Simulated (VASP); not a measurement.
# CaZn2Sb2 (P-3m1) in VASP: notebook

Runs on CaZn2Sb2. Level: r2SCAN. Tasks: single point.

Everything below comes from runs of VASP 6.6.1. Logs are shortened: lines on timing, memory, paths and dates and some standing lists are left out, and cuts for length are marked.

### Step 1. The cell of the first run

It takes space group P-3m1 (No. 164, trigonal). The conventional cell has a = 4.366 Å, b = 4.366 Å, c = 7.337 Å, α = 90.00°, β = 90.00°, γ = 120.00°. Ca (site symmetry -3m) has 6 Sb at 3.15 Å and 6 Zn at 3.70 Å within 4.1 Å. Zn (site symmetry 3m) has 4 Sb at 2.65 to 2.74 Å and 3 Zn at 3.17 Å within 3.5 Å. Sb (site symmetry 3m) has 4 Zn at 2.65 to 2.74 Å and 3 Ca at 3.15 Å within 3.5 Å.

### Step 2. Single point, r2SCAN

POSCAR reads:

```
CaZn2Sb2
1.0
    4.3657142694      0.0000000000      0.0000000000
   -2.1828571347      3.7808196417      0.0000000000
    0.0000000000      0.0000000000      7.3374670811
Ca Zn Sb
1 2 2
Direct
    0.0000000000      0.0000000000      0.0000000000
    0.3333333333      0.6666666667      0.6307000000
    0.6666666667      0.3333333333      0.3693000000
    0.3333333333      0.6666666667      0.2571000000
    0.6666666667      0.3333333333      0.7429000000
```

INCAR.step1 reads:

```
ALGO = Normal
EDIFF = 1E-4
ENCUT = 520
GGA = PE
ISMEAR = 0
LASPH = T
LCHARG = F
LREAL = F
LWAVE = T
NBANDS = 30
NELM = 80
PREC = Accurate
SIGMA = 0.01
```

INCAR.step2 reads:

```
ALGO = Normal
EDIFF = 1E-6
ENCUT = 520
ISIF = 2
ISMEAR = 0
ISTART = 1
LASPH = T
LCHARG = F
LMIXTAU = T
LREAL = F
LWAVE = F
METAGGA = R2SCAN
NBANDS = 30
NELM = 80
PREC = Accurate
SIGMA = 0.01
```

KPOINTS reads:

```
k-points
0
Gamma
  5 5 3
```

Potentials or basis: VASP PAW PBE potentials, release 64 (Ca_sv, Zn, Sb).

Command:

```sh
cat potpaw_PBE.64/Ca_sv/POTCAR potpaw_PBE.64/Zn/POTCAR potpaw_PBE.64/Sb/POTCAR > POTCAR
cp INCAR.step1 INCAR
mpirun -np 1 vasp_std > vasp.out
cp INCAR.step2 INCAR
mpirun -np 1 vasp_std > vasp.out
```

OUTCAR:

```text
EDIFF = 1E-6
   ENCUT = 520
   ISIF = 2
   ISMEAR = 0
   ISTART = 1
   LASPH = T
   LREAL = F
   METAGGA = R2SCAN
   NELM = 80
   PREC = Accurate

 ion  position               nearest neighbor table
   1  0.000  0.000  0.000-   4 3.15   5 3.15   5 3.15   4 3.15   5 3.15   4 3.15
   2  0.333  0.667  0.631-   5 2.65   5 2.65   5 2.65   4 2.74
   3  0.667  0.333  0.369-   4 2.65   4 2.65   4 2.65   5 2.74
   4  0.333  0.667  0.257-   3 2.65   3 2.65   3 2.65   2 2.74   1 3.15   1 3.15   1 3.15
   5  0.667  0.333  0.743-   2 2.65   2 2.65   2 2.65   3 2.74   1 3.15   1 3.15   1 3.15

  LATTYP: Found a hexagonal cell.
 ALAT       =     4.3657142694
 C/A-ratio  =     1.6807025445

  Lattice vectors:

 A1 = (   4.3657142694,   0.0000000000,   0.0000000000)
 A2 = (  -2.1828571347,   3.7808196417,   0.0000000000)
 A3 = (   0.0000000000,   0.0000000000,   7.3374670811)

Analysis of symmetry for initial positions (statically):
=====================================================================
 Subroutine PRICEL returns:
 Original cell was already a primitive cell.

 Routine SETGRP: Setting up the symmetry group for a
 hexagonal supercell.

 Subroutine GETGRP returns: Found 12 space group operations
 (whereof 12 operations were pure point group operations)
 out of a pool of 24 trial point group operations.

The static configuration has the point symmetry D_3d.

Analysis of symmetry for dynamics (positions and initial velocities):
=====================================================================
 Subroutine PRICEL returns:
 Original cell was already a primitive cell.

 Routine SETGRP: Setting up the symmetry group for a
 hexagonal supercell.

 Subroutine GETGRP returns: Found 12 space group operations
 (whereof 12 operations were pure point group operations)
 out of a pool of 24 trial point group operations.

The dynamic configuration has the point symmetry D_3d.

 Subroutine INISYM returns: Found 12 space group operations
 (whereof 12 operations are pure point group operations),
 and found     1 'primitive' translations

----------------------------------------------------------------------------------------

                                     Primitive cell

  volume of cell :     121.1121

  direct lattice vectors                    reciprocal lattice vectors
     4.365714269  0.000000000  0.000000000     0.229057592  0.132246456  0.000000000
    -2.182857135  3.780819642  0.000000000     0.000000000  0.264492913  0.000000000
     0.000000000  0.000000000  7.337467081     0.000000000  0.000000000  0.136286812

  length of vectors
     4.365714269  4.365714424  7.337467081     0.264492922  0.264492913  0.136286812

  position of ions in fractional coordinates (direct lattice)
     0.000000000  0.000000000  0.000000000
     0.333333333  0.666666667  0.630700000
     0.666666667  0.333333333  0.369300000
     0.333333333  0.666666667  0.257100000
     0.666666667  0.333333333  0.742900000

  ion indices of the primitive-cell ions
   primitive index   ion index
                 1           1
                 2           2
                 3           3
                 4           4
                 5           5

----------------------------------------------------------------------------------------

 KPOINTS: k-points

Automatic generation of k-mesh.
 Grid dimensions read from file:
 generate k-points for:    5    5    3

 Generating k-lattice:

  Cartesian coordinates                     Fractional coordinates (reciprocal lattice)
     0.045811518  0.026449291  0.000000000     0.200000000  0.000000000  0.000000000
     0.000000000  0.052898583  0.000000000     0.000000000  0.200000000  0.000000000
     0.000000000  0.000000000  0.045428937     0.000000000  0.000000000  0.333333333

  Length of vectors
     0.052898584  0.052898583  0.045428937

  Shift w.r.t. Gamma in fractional coordinates (k-lattice)
     0.000000000  0.000000000  0.000000000

 Subroutine IBZKPT returns following result:
 ===========================================

 Found     12 irreducible k-points:

 Following reciprocal coordinates:
            Coordinates               Weight
  0.000000  0.000000  0.000000      1.000000
  0.200000 -0.000000  0.000000      6.000000
  0.400000  0.000000  0.000000      6.000000
  0.200000  0.200000  0.000000      6.000000
  0.400000  0.200000  0.000000      6.000000
  0.000000  0.000000  0.333333      2.000000
  0.200000 -0.000000  0.333333      6.000000
  0.000000  0.200000  0.333333      6.000000
  0.400000  0.000000  0.333333      6.000000
  0.000000  0.400000  0.333333      6.000000
  0.200000  0.200000  0.333333     12.000000
  0.400000  0.200000  0.333333     12.000000
   k-points           NKPTS =     12   k-points in BZ     NKDIM =     12   number of bands    NBANDS=     30
   number of dos      NEDOS =    301   number of ions     NIONS =      5
   total plane-waves  NPLWV =  57344
   dimension x,y,z NGX =    32 NGY =   32 NGZ =   56
   dimension x,y,z NGXF=    64 NGYF=   64 NGZF=  112
   ions per type =               1   2   2
   NGX,Y,Z   is equivalent  to a cutoff of  12.19, 12.19, 12.69 a.u.
   NGXF,Y,Z  is equivalent  to a cutoff of  24.37, 24.37, 25.38 a.u.
 SYSTEM =  unknown system
   PREC   = accura    normal or accurate (medium, high low for compatibility)
   ISTART =      1    job   : 0-new  1-cont  2-samecut
   ICHARG =      0    charge: 1-file 2-atom 10-const
   ISPIN  =      1    spin polarized calculation?
   LNONCOLLINEAR =      F non collinear calculations
   LSORBIT =      F    spin-orbit coupling
   LASPH  =      T    aspherical Exc in radial PAW
   ENCUT  =  520.0 eV  38.22 Ry    6.18 a.u.   8.12  8.12 13.64*2*pi/ulx,y,z
   NELM   =     80;   NELMIN=  2; NELMDL=  0     # of ELM steps
   EDIFF  = 0.1E-05   stopping-criterion for ELM
   LREAL  =      F    real-space projection
   EDIFFG = 0.1E-04   stopping-criterion for IOM
   NSW    =      0    number of steps for IOM
   IBRION =     -1    ionic relax: 0-MD 1-quasi-New 2-CG
   NFREE  =      0    steps in history (QN), initial steepest desc. (CG)
   ISIF   =      2    stress and relaxation
   ISYM   =      2    0-nonsym 1-usesym 2-fastsym
   POTIM  = 0.5000    time-step for ionic-motion
   TEBEG  =    0.0;   TEEND  =   0.0 temperature during run
   PSTRESS=    0.0 pullay stress
   NELECT =      44.0000    total number of electrons
   NUPDOWN=      -1.0000    fix difference up-down
   EMIN   =  10.00;   EMAX   =-10.00  energy-range for DOS
   EFERMI =   0.00;   METHOD = LEGACY
   ISMEAR =     0;   SIGMA  =   0.01  broadening in eV -4-tet -1-fermi 0-gaus
   EFERMI_NEDOS =   21; number of points for ismear=-14 and -15
   IALGO  =     38    algorithm
   IMIX   =      4    mixing-type and parameters
     AMIX     =   0.40;   BMIX     =  1.00
     AMIX_MAG =   1.60;   BMIX_MAG =  1.00
  volume/ion in A,a.u.               =      24.22       163.46
  Fermi-wavevector in a.u.,A,eV,Ry     =   1.168145  2.207473 18.565988  1.364562
  Thomas-Fermi vector in A             =   2.304635
   LORBIT       =      0    0 simple, 1 ext, 2 COOP (PROOUT), +10 PAW based schemes
   METAGGA = R2SCAN    functional components
   LHFCALC =     F    Hartree Fock is set to
   AEXX    =    0.0000 exact exchange contribution
   IVDW    =     0    specifies the selected vdW correction
   LEPSILON=     F    determine dielectric tensor
   LRPA    =     F    only Hartree local field effects (RPA)
 non-spin polarized calculation
 Gauss-broadening in eV      SIGMA  =   0.01
  energy-cutoff  :      520.00
  volume of cell :      121.11
 maximum number of plane-waves:      3274
   NGX = 17   NGY = 17   NGZ = 27

 number of electron      43.9999983 magnetization

 Free energy of the ion-electron system (eV)
  ---------------------------------------------------
  ext. energy  EPLUGINS =         0.00000000
  ---------------------------------------------------
  free energy    TOTEN  =       -78.91435974 eV

  energy without entropy =      -78.91435974  energy(sigma->0) =      -78.91435974

 E-fermi :   5.2777     XC(G=0): -10.3158

 val. band max:        5.2006369423   @ k =   0.0000   0.0000   0.0000
 cond. band min:       5.4350922556   @ k =   0.0000   0.0000   0.0000
 fundamental gap:      0.2344553133
 Fermi energy:         5.2776981838

 k-point     1 :       0.0000    0.0000    0.0000
  band No.  band energies     occupation
      1     -38.2236      2.00000
      2     -18.4158      2.00000
      3     -18.3521      2.00000
      4     -18.3521      2.00000
      5      -6.6596      2.00000
      6      -5.3684      2.00000
[... 22 lines left out ...]
     29       8.1797      0.00000
     30       8.8368      0.00000

 k-point     2 :       0.2000   -0.0000    0.0000
  band No.  band energies     occupation
      1     -38.2227      2.00000
      2     -18.4114      2.00000
      3     -18.3688      2.00000
      4     -18.3557      2.00000
      5      -6.3261      2.00000
      6      -5.2102      2.00000
[... 22 lines left out ...]
     29       9.3534      0.00000
     30       9.9736      0.00000

 k-point     3 :       0.4000    0.0000    0.0000
  band No.  band energies     occupation
      1     -38.2213      2.00000
      2     -18.4046      2.00000
      3     -18.3950      2.00000
      4     -18.3616      2.00000
      5      -5.5702      2.00000
      6      -5.0046      2.00000
[... 22 lines left out ...]
     29       9.5032      0.00000
     30      10.0056      0.00000

 k-point     4 :       0.2000    0.2000    0.0000
  band No.  band energies     occupation
      1     -38.2216      2.00000
      2     -18.4056      2.00000
      3     -18.3860      2.00000
      4     -18.3649      2.00000
      5      -5.7661      2.00000
      6      -5.0192      2.00000
[... 220 lines left out ...]
     29       9.2720      0.00000
     30      10.4764      0.00000

 k-point    11 :       0.2000    0.2000    0.3333
  band No.  band energies     occupation
      1     -38.2216      2.00000
      2     -18.4056      2.00000
      3     -18.3860      2.00000
      4     -18.3649      2.00000
      5      -5.6676      2.00000
      6      -5.1250      2.00000
[... 22 lines left out ...]
     29       9.4326      0.00000
     30       9.4999      0.00000

 k-point    12 :       0.4000    0.2000    0.3333
  band No.  band energies     occupation
      1     -38.2209      2.00000
      2     -18.4021      2.00000
      3     -18.3938      2.00000
      4     -18.3731      2.00000
      5      -5.2179      2.00000
      6      -4.9910      2.00000
[... 22 lines left out ...]
     29       9.4071      0.00000
     30      10.1563      0.00000

------------------------ aborting loop because EDIFF is reached ----------------------------------------

  FORCE on cell =-STRESS in cart. coord.  units (eV):
  Direction    XX          YY          ZZ          XY          YZ          ZX
  --------------------------------------------------------------------------------------
  -------------------------------------------------------------------------------------
  Total        2.5535041      2.5535043      2.2313267      0.0000000     -0.0000000      0.0000000
  in kB       33.7800042     33.7800074     29.5179575      0.0000000     -0.0000000      0.0000000
  external PRESSURE =      32.3593230 kB  Pullay stress =       0.0000000 kB

 VOLUME and BASIS-vectors are now :
 -----------------------------------------------------------------------------
  energy-cutoff  :      520.00
  volume of cell :      121.11
      direct lattice vectors                 reciprocal lattice vectors
     4.365714269  0.000000000  0.000000000     0.229057592  0.132246456  0.000000000
    -2.182857135  3.780819642  0.000000000     0.000000000  0.264492913  0.000000000
     0.000000000  0.000000000  7.337467081     0.000000000  0.000000000  0.136286812

 POSITION                                       TOTAL-FORCE (eV/Angst)
 -----------------------------------------------------------------------------------
      0.00000      0.00000      0.00000         0.000000      0.000000      0.000000
     -0.00000      2.52055      4.62774         0.000000      0.000000     -0.010701
      2.18286      1.26027      2.70973        -0.000000     -0.000000      0.010701
     -0.00000      2.52055      1.88646        -0.000000     -0.000000     -0.096853
      2.18286      1.26027      5.45100         0.000000      0.000000      0.096853
 -----------------------------------------------------------------------------------
    total drift:                               -0.000000      0.000000      0.000000

  FREE ENERGIE OF THE ION-ELECTRON SYSTEM (eV)
  ---------------------------------------------------
  free  energy   TOTEN  =       -78.9143597366 eV

  energy  without entropy=      -78.9143597366  energy(sigma->0) =      -78.91435974
```

It took 2.1 min on 1 thread of Intel Xeon Platinum 8259CL at 2.50GHz (Skylake/Cascade Lake), shared host; peak memory 0.26 GiB.

Results:

| Item | Value |
| --- | --- |
| Free energy | -78.9144 eV |
| Pressure | 3.2 GPa |
| Largest force | 0.097 eV/Å |
| Band gap on the k mesh | 0.23 eV |

Forces in eV/Å, atoms in the order of the input:
```
Ca   0.000  0.000  0.000
Zn   0.000  0.000 -0.011
Zn   0.000  0.000  0.011
Sb   0.000  0.000 -0.097
Sb   0.000  0.000  0.097
```

Stress tensor (GPa, compression positive):
```
3.38 0.00 0.00
0.00 3.38 0.00
0.00 0.00 2.95
```

Caveat: the cell stands under pressure; the PAW data sets were made with another functional, which shifts forces and pressure a little; spin-orbit coupling is left out, which moves the levels of the heavy elements; an odd mesh through Γ misses points on the zone boundary, where band edges can lie.

### Step 3. Single point, r2SCAN

This run uses another cell than the first one, of 24.99 Å³/atom.

Edit POSCAR of step 2 so:

```diff
@@ -2,5 +2,5 @@
 1.0
-    4.3657142694      0.0000000000      0.0000000000
-   -2.1828571347      3.7808196417      0.0000000000
-    0.0000000000      0.0000000000      7.3374670811
+    4.4111937328      0.0000000000      0.0000000000
+   -2.2055968664      3.8202060142      0.0000000000
+    0.0000000000      0.0000000000      7.4139045309
 Ca Zn Sb
```

INCAR.step1 reads:

```
ALGO = Normal ; EDIFF = 1E-4
ENCUT = 520 ; GGA = PE
ISMEAR = 0 ; LASPH = True
LCHARG = False ; LREAL = False
LWAVE = True ; NBANDS = 30
NELM = 80 ; PREC = Accurate
SIGMA = 0.01
```

INCAR.step2 reads:

```
ALGO = Normal ; EDIFF = 1E-6
ENCUT = 520 ; ISIF = 2
ISMEAR = 0 ; ISTART = 1
LASPH = True ; LCHARG = False
LMIXTAU = True ; LREAL = False
LWAVE = False ; METAGGA = R2SCAN
NBANDS = 30 ; NELM = 80
PREC = Accurate ; SIGMA = 0.01
```

KPOINTS is that of step 2.

Potentials or basis: VASP PAW PBE potentials, release 64 (Ca_sv, Zn, Sb).

Command:

```sh
cat potpaw_PBE.64/Ca_sv/POTCAR potpaw_PBE.64/Zn/POTCAR potpaw_PBE.64/Sb/POTCAR > POTCAR
cp INCAR.step1 INCAR
mpirun -np 1 vasp_std > vasp.out
cp INCAR.step2 INCAR
mpirun -np 1 vasp_std > vasp.out
```

OUTCAR:

```text
EDIFF = 1E-6
   ENCUT = 520
   ISIF = 2
   ISMEAR = 0
   ISTART = 1
   LASPH = True
   LREAL = False
   METAGGA = R2SCAN
   NELM = 80
   PREC = Accurate

 ion  position               nearest neighbor table
   1  0.000  0.000  0.000-   4 3.18   5 3.18   5 3.18   4 3.18   5 3.18   4 3.18
   2  0.333  0.667  0.631-   5 2.68   5 2.68   5 2.68   4 2.77
   3  0.667  0.333  0.369-   4 2.68   4 2.68   4 2.68   5 2.77
   4  0.333  0.667  0.257-   3 2.68   3 2.68   3 2.68   2 2.77   1 3.18   1 3.18   1 3.18
   5  0.667  0.333  0.743-   2 2.68   2 2.68   2 2.68   3 2.77   1 3.18   1 3.18   1 3.18

  LATTYP: Found a hexagonal cell.
 ALAT       =     4.4111937328
 C/A-ratio  =     1.6807025445

  Lattice vectors:

 A1 = (   4.4111937328,   0.0000000000,   0.0000000000)
 A2 = (  -2.2055968664,   3.8202060142,   0.0000000000)
 A3 = (   0.0000000000,   0.0000000000,   7.4139045309)

Analysis of symmetry for initial positions (statically):
=====================================================================
 Subroutine PRICEL returns:
 Original cell was already a primitive cell.

[... 162 lines left out ...]

 E-fermi :   4.9354     XC(G=0): -10.1670

 val. band max:        4.8897774224   @ k =   0.0000   0.0000   0.0000
 cond. band min:       5.0671563925   @ k =   0.0000   0.0000   0.0000
 fundamental gap:      0.1773789701
 Fermi energy:         4.9354451545

 k-point     1 :       0.0000    0.0000    0.0000
  band No.  band energies     occupation
      1     -38.5817      2.00000
      2     -18.7592      2.00000
      3     -18.7034      2.00000
      4     -18.7034      2.00000
      5      -6.7334      2.00000
      6      -5.5106      2.00000
[... 385 lines left out ...]
     29       9.0513      0.00000
     30       9.7571      0.00000

------------------------ aborting loop because EDIFF is reached ----------------------------------------

  FORCE on cell =-STRESS in cart. coord.  units (eV):
  Direction    XX          YY          ZZ          XY          YZ          ZX
  --------------------------------------------------------------------------------------
  -------------------------------------------------------------------------------------
  Total        1.0363263      1.0363264      0.8281716     -0.0000000     -0.0000000      0.0000000
  in kB       13.2897612     13.2897625     10.6204039     -0.0000000     -0.0000000      0.0000000
  external PRESSURE =      12.3999758 kB  Pullay stress =       0.0000000 kB

 VOLUME and BASIS-vectors are now :
 -----------------------------------------------------------------------------
  energy-cutoff  :      520.00
  volume of cell :      124.94
      direct lattice vectors                 reciprocal lattice vectors
     4.411193733  0.000000000  0.000000000     0.226696006  0.130882994  0.000000000
    -2.205596866  3.820206014  0.000000000     0.000000000  0.261765988  0.000000000
     0.000000000  0.000000000  7.413904531     0.000000000  0.000000000  0.134881694

 POSITION                                       TOTAL-FORCE (eV/Angst)
 -----------------------------------------------------------------------------------
      0.00000      0.00000      0.00000         0.000000      0.000000      0.000000
     -0.00000      2.54680      4.67595         0.000000     -0.000000     -0.019989
      2.20560      1.27340      2.73795        -0.000000      0.000000      0.019989
     -0.00000      2.54680      1.90611         0.000000      0.000000      0.003252
      2.20560      1.27340      5.50779         0.000000     -0.000000     -0.003252
 -----------------------------------------------------------------------------------
    total drift:                                0.000000     -0.000000     -0.000000

  FREE ENERGIE OF THE ION-ELECTRON SYSTEM (eV)
  ---------------------------------------------------
  free  energy   TOTEN  =       -78.9684805022 eV

  energy  without entropy=      -78.9684805022  energy(sigma->0) =      -78.96848050
```

OUTCAR.step1:

```text
EDIFF = 1E-4
   ENCUT = 520
   GGA = PE
   ISMEAR = 0
[... 615 lines left out ...]
     -0.00000      2.54680      4.67595         0.000000      0.000000      0.010231
      2.20560      1.27340      2.73795        -0.000000     -0.000000     -0.010231
     -0.00000      2.54680      1.90611        -0.000000     -0.000000     -0.120186
      2.20560      1.27340      5.50779         0.000000     -0.000000      0.120186
 -----------------------------------------------------------------------------------
    total drift:                                0.000000     -0.000000     -0.000000

  FREE ENERGIE OF THE ION-ELECTRON SYSTEM (eV)
  ---------------------------------------------------
  free  energy   TOTEN  =       -14.5643780720 eV

  energy  without entropy=      -14.5643780692  energy(sigma->0) =      -14.56437807
```

It took 2.6 min on 1 thread of Intel Xeon Platinum 8259CL at 2.50GHz (Skylake/Cascade Lake), shared host; peak memory 0.31 GiB.

Results:

* Free energy: -78.9685 eV
* Pressure: 1.2 GPa
* Largest force: 0.020 eV/Å
* Band gap on the k mesh: 0.18 eV

Forces in eV/Å, atoms in the order of the input:
```
Ca   0.000  0.000  0.000
Zn   0.000  0.000 -0.020
Zn   0.000  0.000  0.020
Sb   0.000  0.000  0.003
Sb   0.000  0.000 -0.003
```

Caveat: the PAW data sets were made with another functional, which shifts forces and pressure a little; spin-orbit coupling is left out, which moves the levels of the heavy elements; an odd mesh through Γ misses points on the zone boundary, where band edges can lie.

[end of part 1 of 2]
